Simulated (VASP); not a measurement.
# AsRu (Pnma) in VASP: further runs, part 2 of 2

VASP 6.6.1.

## (4) Single point, PBEsol (13.99 Å³/atom)

This run uses another cell than the first one, of 13.99 Å³/atom.

Contents of INCAR:

```
ALGO     = Fast           # electronic algorithm
EDIFF    = 1E-7           # SCF threshold, eV
ENCUT    = 520            # plane-wave cutoff, eV
GGA      = PS             # functional
ISIF     = 2              # what is computed and relaxed
ISMEAR   = 0              # smearing method
LASPH    = T              # aspherical terms in the spheres
LCHARG   = F              # write CHGCAR
LREAL    = F              # projectors in reciprocal space
LWAVE    = F              # write WAVECAR
NBANDS   = 48             # bands
NELM     = 100            # most SCF steps
PREC     = Accurate       # precision mode
SIGMA    = 0.1            # smearing width, eV
```

Contents of KPOINTS:

```
k-points
0
Gamma
  6 10 6
```

Contents of POSCAR:

```
AsRu
1.0
    5.6345491261      0.0000000000      0.0000000000
    0.0000000000      3.1606738519      0.0000000000
    0.0000000000      0.0000000000      6.2831647909
As Ru
4 4
Direct
    0.6937294570      0.2500000000      0.0634233768
    0.3062705430      0.7500000000      0.9365766232
    0.1937294570      0.2500000000      0.4365766232
    0.8062705430      0.7500000000      0.5634233768
    0.5034578840      0.2500000000      0.7016562599
    0.4965421160      0.7500000000      0.2983437401
    1.0034578840      0.2500000000      0.7983437401
   -0.0034578840      0.7500000000      0.2016562599
```

Potentials or basis: VASP PAW PBE potentials, release 64 (As, Ru_pv).

Command:

```console
cat potpaw_PBE.64/As/POTCAR potpaw_PBE.64/Ru_pv/POTCAR > POTCAR
mpirun -np 1 vasp_std > vasp.out
```

OUTCAR:

```text
EDIFF = 1E-7
   ENCUT = 520
   GGA = PS
   ISIF = 2
   ISMEAR = 0
   LASPH = T
   LREAL = F
   NELM = 100
   PREC = Accurate

 ion  position               nearest neighbor table
   1  0.694  0.250  0.063-   7 2.41   6 2.43   6 2.43   8 2.48   8 2.48   5 2.51   2 2.81   2 2.81

   2  0.306  0.750  0.937-   8 2.41   5 2.43   5 2.43   7 2.48   7 2.48   6 2.51   1 2.81   1 2.81

   3  0.194  0.250  0.437-   5 2.41   8 2.43   8 2.43   6 2.48   6 2.48   7 2.51   4 2.81   4 2.81

   4  0.806  0.750  0.563-   6 2.41   7 2.43   7 2.43   5 2.48   5 2.48   8 2.51   3 2.81   3 2.81

   5  0.503  0.250  0.702-   3 2.41   2 2.43   2 2.43   4 2.48   4 2.48   1 2.51   7 2.88   7 2.88
                             6 2.99   6 2.99
   6  0.497  0.750  0.298-   4 2.41   1 2.43   1 2.43   3 2.48   3 2.48   2 2.51   8 2.88   8 2.88
                             5 2.99   5 2.99
   7  0.003  0.250  0.798-   1 2.41   4 2.43   4 2.43   2 2.48   2 2.48   3 2.51   5 2.88   5 2.88
                             8 2.99   8 2.99
   8  0.997  0.750  0.202-   2 2.41   3 2.43   3 2.43   1 2.48   1 2.48   4 2.51   6 2.88   6 2.88
                             7 2.99   7 2.99

  LATTYP: Found a simple orthorhombic cell.
 ALAT       =     3.1606738519
 B/A-ratio  =     1.7827050149
 C/A-ratio  =     1.9879193758

  Lattice vectors:

 A1 = (   0.0000000000,  -3.1606738519,   0.0000000000)
 A2 = (   5.6345491261,   0.0000000000,   0.0000000000)
 A3 = (   0.0000000000,   0.0000000000,   6.2831647909)

Analysis of symmetry for initial positions (statically):
=====================================================================
 Subroutine PRICEL returns:
 Original cell was already a primitive cell.

 Routine SETGRP: Setting up the symmetry group for a
 simple orthorhombic supercell.

 Subroutine GETGRP returns: Found  8 space group operations
 (whereof  2 operations were pure point group operations)
 out of a pool of  8 trial point group operations.

The static configuration has the point symmetry S_2 .
 The point group associated with its full space group is D_2h.

[... 152 lines left out ...]
   AEXX    =    0.0000 exact exchange contribution
   IVDW    =     0    specifies the selected vdW correction
   LEPSILON=     F    determine dielectric tensor
   LRPA    =     F    only Hartree local field effects (RPA)
 non-spin polarized calculation
 RMM-DIIS sequential band-by-band and
 Gauss-broadening in eV      SIGMA  =   0.10
  energy-cutoff  :      520.00
  volume of cell :      111.90
 maximum number of plane-waves:      3052
 NGX is ok and might be reduce to    42
   NGX = 21   NGY = 11   NGZ = 23

 number of electron      75.9999993 magnetization

 Free energy of the ion-electron system (eV)
  ---------------------------------------------------
  ext. energy  EPLUGINS =         0.00000000
  ---------------------------------------------------
  free energy    TOTEN  =       -63.00425530 eV

  energy without entropy =      -62.98200517  energy(sigma->0) =      -62.99313023

 E-fermi :  11.3305     XC(G=0): -13.0397

 val. band max:       11.3296123780   @ k =   0.5000   0.4000   0.0000
 cond. band min:      11.3379520120   @ k =   0.3333   0.5000   0.5000
 fundamental gap:      0.0083396340
 Fermi energy:        11.3304983888

 k-point     1 :       0.0000    0.0000    0.0000
  band No.  band energies     occupation
      1     -31.7954      2.00000
      2     -31.7701      2.00000
      3     -31.5822      2.00000
      4     -31.5812      2.00000
      5     -31.5071      2.00000
      6     -31.4440      2.00000
[... 1213 lines left out ...]
     47      16.1189      0.00000
     48      16.1189      0.00000

 [... further k-points ...]

------------------------ aborting loop because EDIFF is reached ----------------------------------------

  FORCE on cell =-STRESS in cart. coord.  units (eV):
  Direction    XX          YY          ZZ          XY          YZ          ZX
  --------------------------------------------------------------------------------------
  -------------------------------------------------------------------------------------
  Total       10.4043720     10.3885232     10.4380141      0.0000000      0.0000000      0.0000000
  in kB      148.9735450    148.7466161    149.4552441      0.0000000      0.0000000      0.0000000
  external PRESSURE =     149.0584684 kB  Pullay stress =       0.0000000 kB

 VOLUME and BASIS-vectors are now :
 -----------------------------------------------------------------------------
  energy-cutoff  :      520.00
  volume of cell :      111.90
      direct lattice vectors                 reciprocal lattice vectors
     5.634549126  0.000000000  0.000000000     0.177476490  0.000000000  0.000000000
     0.000000000  3.160673852  0.000000000     0.000000000  0.316388228  0.000000000
     0.000000000  0.000000000  6.283164791     0.000000000  0.000000000  0.159155463

 POSITION                                       TOTAL-FORCE (eV/Angst)
 -----------------------------------------------------------------------------------
      3.90885      0.79017      0.39850         0.005154      0.000000     -0.005276
      1.72570      2.37051      5.88467        -0.005154      0.000000      0.005276
      1.09158      0.79017      2.74308         0.005154      0.000000      0.005276
      4.54297      2.37051      3.54008        -0.005154      0.000000     -0.005276
      2.83676      0.79017      4.40862         0.012637      0.000000     -0.014418
      2.79779      2.37051      1.87454        -0.012637     -0.000000      0.014418
      0.01948      0.79017      5.01613         0.012637     -0.000000      0.014418
      5.61507      2.37051      1.26704        -0.012637      0.000000     -0.014418
 -----------------------------------------------------------------------------------
    total drift:                               -0.000000      0.000000     -0.000000

  FREE ENERGIE OF THE ION-ELECTRON SYSTEM (eV)
  ---------------------------------------------------
  free  energy   TOTEN  =       -63.0042552980 eV

  energy  without entropy=      -62.9820051701  energy(sigma->0) =      -62.99313023
```

OSZICAR:

```text
N       E                     dE             d eps       ncg     rms          rms(c)
DAV:   1     0.795943555735E+03    0.79594E+03   -0.42868E+04  9560   0.161E+03
DAV:   2    -0.268920958320E+02   -0.82284E+03   -0.79547E+03  9960   0.469E+02
DAV:   3    -0.640353287652E+02   -0.37143E+02   -0.36132E+02 11176   0.945E+01
DAV:   4    -0.647375151575E+02   -0.70219E+00   -0.70068E+00 10360   0.119E+01
DAV:   5    -0.647520722110E+02   -0.14557E-01   -0.14555E-01 12896   0.157E+00    0.326E+01
RMM:   6    -0.633232183542E+02    0.14289E+01   -0.74606E+00  9216   0.135E+01    0.114E+01
RMM:   7    -0.630671068168E+02    0.25611E+00   -0.90563E-01  9270   0.478E+00    0.759E+00
RMM:   8    -0.630030049575E+02    0.64102E-01   -0.27988E-01  9922   0.258E+00    0.540E-01
RMM:   9    -0.630039675518E+02   -0.96259E-03   -0.46053E-02 10593   0.717E-01    0.346E-01
RMM:  10    -0.630042921085E+02   -0.32456E-03   -0.60623E-03 10530   0.304E-01    0.158E-01
RMM:  11    -0.630042266712E+02    0.65437E-04   -0.16876E-03 10952   0.135E-01    0.343E-02
RMM:  12    -0.630042482037E+02   -0.21532E-04   -0.43697E-04 11541   0.701E-02    0.182E-02
RMM:  13    -0.630042539536E+02   -0.57499E-05   -0.84768E-05 12151   0.320E-02    0.174E-02
RMM:  14    -0.630042551907E+02   -0.12371E-05   -0.13405E-05 12803   0.126E-02    0.212E-02
RMM:  15    -0.630042562001E+02   -0.10094E-05   -0.20963E-06 10626   0.795E-03    0.225E-02
RMM:  16    -0.630042552252E+02    0.97493E-06   -0.86373E-07  9652   0.509E-03    0.208E-02
RMM:  17    -0.630042552980E+02   -0.72816E-07   -0.25169E-07  7214   0.216E-03
   1 F= -.63004255E+02 E0= -.62993130E+02  d E =-.222501E-01
```

Wall time 14 min (1 thread of Oxide Virtual Turin-like, shared host); peak memory 0.45 GiB.

Results:

| Item | Value |
| --- | --- |
| Free energy | -63.0043 eV |
| Pressure | 14.9 GPa |
| Largest force | 0.019 eV/Å |
| Band gap on the k mesh | zero (bands 38 and 39 overlap by 0.65 eV) |

Forces on the atoms (eV/Å):
```
As   0.005  0.000 -0.005
As  -0.005  0.000  0.005
As   0.005  0.000  0.005
As  -0.005  0.000 -0.005
Ru   0.013  0.000 -0.014
Ru  -0.013  0.000  0.014
Ru   0.013  0.000  0.014
Ru  -0.013  0.000 -0.014
```

Caveat: the cell stands under pressure; the PAW data sets were made with another functional, which shifts forces and pressure a little.

## (5) Summary

```csv
task,cell,cutoff (eV),gap on the mesh (eV),pressure (GPa),largest force (eV/Å)
single point,"a = 5.717, b = 3.454, c = 6.390 Å, 8 atoms, atomic positions A",520,none,-9.3,0.01
relaxation of shape and atoms at fixed volume,"relaxed from a = 5.752, b = 3.323, c = 6.414 Å, 8 atoms, atomic positions B",600,none,-5.0,0.01
single point,"a = 5.635, b = 3.161, c = 6.283 Å, 8 atoms, atomic positions C",520,none,14.9,0.02
```

Alike in all rows: level PBEsol; potentials or basis VASP PAW PBE potentials, release 64 (As, Ru_pv); no spin polarisation; k mesh 6 × 10 × 6; smearing gaussian 0.1 eV.

Caveats: the PAW data sets were made with another functional, which shifts forces and pressure a little; the cell stands under tension (at least some runs); the cell stands under pressure (at least some runs).

Total energies depend on the potentials used, so only differences within one code and one set of settings carry meaning.
